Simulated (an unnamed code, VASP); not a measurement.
**Cross-check of InSe between VASP and the unnamed code**

Aim: how closely do two programs agree when they are given the same cell, functional and k mesh? The cell is taken from a series of runs on this material, whose earlier steps may have relaxed, scaled, displaced or heated it; both programs get it as it stands.

Method: plane waves, with VASP 6.6.1 beside it; PBE, spin-orbit coupling, in the unnamed code.

## Step 1: The starting structure

The cell holds 12 atoms: 6 Se and 6 In. Cell: a = 4.034 Å, b = 4.034 Å, c = 67.200 Å, α = 90.0°, β = 90.0°, γ = 120.0°. It derives from InSe. Vacuum lies along c.

## Step 2: unnamed code: single point, PBE, spin-orbit coupling

The unnamed code runs on its fully relativistic PAW (standard-fr) files.

A single point takes one fixed geometry, so differences don't come from the geometry; what else differs is listed under the comparison.

The input, input.yaml:

```yaml
crystal:
  lattice:
    - [4.0343717176, 0.0, 0.0]
    - [-2.0171858588, 3.4938683957, 0.0]
    - [0.0, 0.0, 67.2]
  atoms:
    - { symbol: Se, position: [0.3333333333, 0.6666666667, 0.3362946616] }
    - { symbol: In, position: [0.6666666667, 0.3333333333, 0.3554941913] }
    - { symbol: In, position: [0.6666666667, 0.3333333333, 0.3970705408] }
    - { symbol: Se, position: [0.3333333333, 0.6666666667, 0.4162101768] }
    - { symbol: Se, position: [0.6666666667, 0.3333333333, 0.4601272497] }
    - { symbol: In, position: [0.0, 0.0, 0.4792241869] }
    - { symbol: In, position: [0.0, 0.0, 0.5207758131] }
    - { symbol: Se, position: [0.6666666667, 0.3333333333, 0.5398727503] }
    - { symbol: Se, position: [0.3333333333, 0.6666666667, 0.5837898232] }
    - { symbol: In, position: [0.6666666667, 0.3333333333, 0.6029294592] }
    - { symbol: In, position: [0.6666666667, 0.3333333333, 0.6445058087] }
    - { symbol: Se, position: [0.3333333333, 0.6666666667, 0.6637053384] }
  periodic: [true, true, false]
kpoints:
  mp_grid: { grid: [6, 6, 1] }
  band_path:
    path:
      - [0.0, 0.0, 0.0]
      - [0.5, 0.0, 0.0]
      - [0.3333333333, 0.3333333333, 0.0]
      - [0.1, 0.0, 0.0]
    npoints: 1
hamiltonian:
  xc: pbe
scf:
  occupations: { method: fermi_dirac, width: 0.02 }
  n_extra_bands: 16
magnetization:
  noncollinear: true
  spin_orbit: true
output:
  eigenvalues: true
  forces: true
  stress: true
```

Command:

```sh
$ dft run input.yaml --threads 3 --pin off --max-ram 92160MiB --backend cuda --events-out ev --progress --plain --runs-dir out --devices 1 --max-vram 13GiB
```

Numbers of over 12 decimals in the logs are rounded to 6 here.

The log of the run:

```text
scf.n_extra_bands = 16 over 174 filled bands (N_el = 174.0): the run solves 190 bands
GPUs: using 1 of 1 available (devices: 1).
Engine: dft, x86_64-unknown-linux-gnu
Pseudopotentials: kind: paw_fr
Pseudopotential: Se, paw_fr, valence charge 16, recommended cutoff 420 eV (normal), Se.paw#standard-fr
Pseudopotential: In, paw_fr, valence charge 13, recommended cutoff 420 eV (normal), In.paw#standard-fr
Functional definition: PBE
  parameter kappa = 0.804
  parameter beta = 0.066725
  exchange = pbe_x(kappa = kappa, mu = beta*pi^2/3)
  correlation = pbe_c(beta = beta)
non-collinear run that drives no moment, with spin-orbit: no starting moment large enough to seed its density (crystal.atoms[].spin), no starting occupations that ask for one, no magnetisation constraint and no magnetic field, so the semilocal B_xc is pinned to zero
device memory: the entry about to start is reckoned to put 12.2 GiB on a device that reports 48.7 GiB free (of which the cap on the GPU budget leaves the run 13.0 GiB)
GPU FFT provider: cuFFT
GPU libraries: cuBLAS 13.8.2, cuFFT 12.4.0, cuSOLVER 12.3.4
Crystal: 12 atoms, lattice volume = 947.222 Å³
Basis set: ecut = 420 eV, 18573 PW (Γ), exchange–correlation on 54×54×900 points (8 copies of the dense FFT grid, shifted against one another)
Bands: 190, of which v1, the nominal top of the filled ones, is band 174 counted from 1 (173 counted from 0)
Symmetry: 12 space group operations + 12 with time reversal
Magnetic group: BNS 187.210 (UNI 1440), of the structure as read, at distance tolerance 9.8e-5 Å
k-points: 7 of 36 (time reversal used)
Projection manifold: j_resolved (fully-relativistic pseudo-atomic orbitals)
Non-local potential: Se, projectors of the file, l = 0: 2, l = 1: 4, l = 2: 6, l = 3: 2
Non-local potential: In, projectors of the file, l = 0: 2, l = 1: 4, l = 2: 4, l = 3: 4
PAW form: soft (Blöchl's): semilocal exchange-correlation on the pseudo side does not see the compensation charge
PAW one-centre angular grid: Se, 590 points (default); XC on 96 Gauss nodes
PAW one-centre angular grid: In, 590 points (default); XC on 64 Gauss nodes
Initial density: superposition of atomic densities (neutral atoms: chi_scale 0, normalization atom)
Initial wavefunctions: pseudopotential atomic-orbital guess
GPU buffer pool allocated for 328050 grid points (all kernels)
GPU transforms: local potential and band sums: pruned to the plane-wave sphere, on 27×27×450
Functional: x = pbe(κ = 0.804, μ = 0.219515), c = pbe(β = 0.066725)
SCF iter   1: F=—  HF=-66421.572396 eV  |F-HF|=—  |Δ(HF+E_count)|=         —  Δρ=1.82e-2  dr2=5.98e0  dr2_m=0.00e0 (ungated)  ethr=3.10e-3  |M|=0.00e0 ∫|m|=0.00e0 μB  |m|>n=0.0e0 m-floor=0.0e0 τ_xc=0.0e0  β_m=0.30  ⟨swp⟩=10.6  Hψ=10125  notcnv=0
preconditioner: auto → Resta (q_TF=auto, 2.057 Å⁻¹)  ε∞=2.1  [insulator: Δε(μ)=0.962 eV  Ē_g=12.254 eV  σ=0.020 eV  W_gap=1.00  n_scr=170 (ndim 8)  ℏωp=12.9 eV  f_vac=0.622  D(μ)=0.00/eV (n_scr^D=0)  ε∞_Penn≈2.1  vacuum switching on, ρ_ref=1.1e-2 e/Å³]
spin=Noncollinear: Resta preconditioning applied to the charge; magnetization (m_x, m_y, m_z) channels mix plain (no charge-response kernel on spin).
SCF iter   2: F=—  HF=-66420.372250 eV  |F-HF|=—  |Δ(HF+E_count)|=    1.20e0  Δρ=1.12e-2  dr2=1.39e0  dr2_m=0.00e0 (ungated)  ethr=3.10e-3  |M|=0.00e0 ∫|m|=0.00e0 μB  |m|>n=0.0e0 m-floor=0.0e0 τ_xc=0.0e0  β_m=0.42  ⟨swp⟩=2.4  Hψ=1738  notcnv=0  defer=56
SCF iter   3: F=—  HF=-66420.198152 eV  |F-HF|=—  |Δ(HF+E_count)|=   1.74e-1  Δρ=5.62e-3  dr2=2.04e-1  dr2_m=0.00e0 (ungated)  ethr=8.00e-4  |M|=0.00e0 ∫|m|=0.00e0 μB  |m|>n=0.0e0 m-floor=0.0e0 τ_xc=0.0e0  β_m=0.55  ⟨swp⟩=3.1  Hψ=2242  notcnv=0  defer=56
SCF iter   4: F=—  HF=-66420.205903 eV  |F-HF|=—  |Δ(HF+E_count)|=   7.75e-3  Δρ=1.50e-3  dr2=8.14e-2  dr2_m=0.00e0 (ungated)  ethr=1.17e-4  |M|=0.00e0 ∫|m|=0.00e0 μB  |m|>n=0.0e0 m-floor=0.0e0 τ_xc=0.0e0  β_m=0.54  ⟨swp⟩=4.3  Hψ=3017  notcnv=0  defer=56
SCF iter   5: F=—  HF=-66420.211124 eV  |F-HF|=—  |Δ(HF+E_count)|=   5.22e-3  Δρ=9.51e-4  dr2=1.14e-1  dr2_m=0.00e0 (ungated)  ethr=4.68e-5  |M|=0.00e0 ∫|m|=0.00e0 μB  |m|>n=0.0e0 m-floor=0.0e0 τ_xc=0.0e0  β_m=0.41  ⟨swp⟩=3.9  Hψ=1909  notcnv=0  defer=56
SCF iter   6: F=—  HF=-66420.202155 eV  |F-HF|=—  |Δ(HF+E_count)|=   8.97e-3  Δρ=3.78e-4  dr2=9.14e-3  dr2_m=0.00e0 (ungated)  ethr=4.68e-5  |M|=0.00e0 ∫|m|=0.00e0 μB  |m|>n=0.0e0 m-floor=0.0e0 τ_xc=0.0e0  β_m=0.58  ⟨swp⟩=3.3  Hψ=1623  notcnv=0  defer=56
SCF iter   7: F=—  HF=-66420.202058 eV  |F-HF|=—  |Δ(HF+E_count)|=   9.66e-5  Δρ=1.20e-4  dr2=4.88e-4  dr2_m=0.00e0 (ungated)  ethr=5.26e-6  |M|=0.00e0 ∫|m|=0.00e0 μB  |m|>n=0.0e0 m-floor=0.0e0 τ_xc=0.0e0  β_m=0.60  ⟨swp⟩=3.0  Hψ=2142  notcnv=0  defer=56
SCF iter   8: F=—  HF=-66420.202099 eV  |F-HF|=—  |Δ(HF+E_count)|=   4.07e-5  Δρ=4.97e-5  dr2=5.24e-5  dr2_m=0.00e0 (ungated)  ethr=2.81e-7  |M|=0.00e0 ∫|m|=0.00e0 μB  |m|>n=0.0e0 m-floor=0.0e0 τ_xc=0.0e0  β_m=0.63  ⟨swp⟩=3.0  Hψ=2142  notcnv=0  defer=56
[...]
atom   2  In     0.00000000     0.00000000    -0.06576013
  atom   3  In     0.00000000     0.00000000    -0.00556222
  atom   4  Se    -0.00000000    -0.00000000    -0.02504397
  atom   5  Se    -0.00000000    -0.00000000     0.01610577
  atom   6  In     0.00000000     0.00000000    -0.00164629
  atom   7  In     0.00000000     0.00000000     0.00164629
  atom   8  Se    -0.00000000    -0.00000000    -0.01610577
  atom   9  Se    -0.00000000    -0.00000000     0.02504397
  atom  10  In     0.00000000     0.00000000     0.00556222
  atom  11  In     0.00000000     0.00000000     0.06576013
  atom  12  Se    -0.00000000    -0.00000000     0.07278957
  max |Σ_I F_I| component: 5.67e-17 eV/Å
--- 2D stress c σ (N/m, compression-positive) ---
        3.951065       0.000000       0.000000
        0.000000       3.951065       0.000000
        0.000000       0.000000       0.000000
  P = ½ c Tr σ = 3.9511 N/m
--- Band table (eV; the first three rows and the last of 7) ---
  k-point 0: bands = [... 170 lower, -6.0277, -6.0277, -5.5010, -5.5010, -4.6866, -4.6866, -4.1397, -4.1397, ... 12 higher]
  k-point 1: bands = [... 170 lower, -5.8606, -5.8606, -5.5511, -5.5511, -3.5962, -3.5962, -3.4382, -3.4382, ... 12 higher]
  k-point 2: bands = [... 170 lower, -6.3344, -6.3344, -6.2201, -6.2201, -3.6894, -3.6894, -3.6584, -3.6584, ... 12 higher]
  k-point 6: bands = [... 170 lower, -7.0117, -6.9311, -6.8893, -6.8294, -3.5605, -3.5159, -3.4353, -3.4103, ... 12 higher]
```

The job ended after 12 s (1 × NVIDIA H100 80GB HBM3 (shared by up to 6 runs) with 3 threads of AMD EPYC 7R13 (Zen 3), shared host; peak memory 1.7 GiB).

(Continued in part 2 of 2.)

[Lines on the potential files, build, host, timing and source positions are cut from VASP's logs without a mark.]

[Logs are printed without paths, hosts, clocks, repeated set-up lines and the standing remarks that a program may print on its own settings, such as how far it seeks lower states.]

[Hosts, paths, dates, database ids (printed as entryN), source tags and the programs' standing remarks are cut or masked in the printed files.]

[VASP runs that did not converge can be left out without a line of their own.]
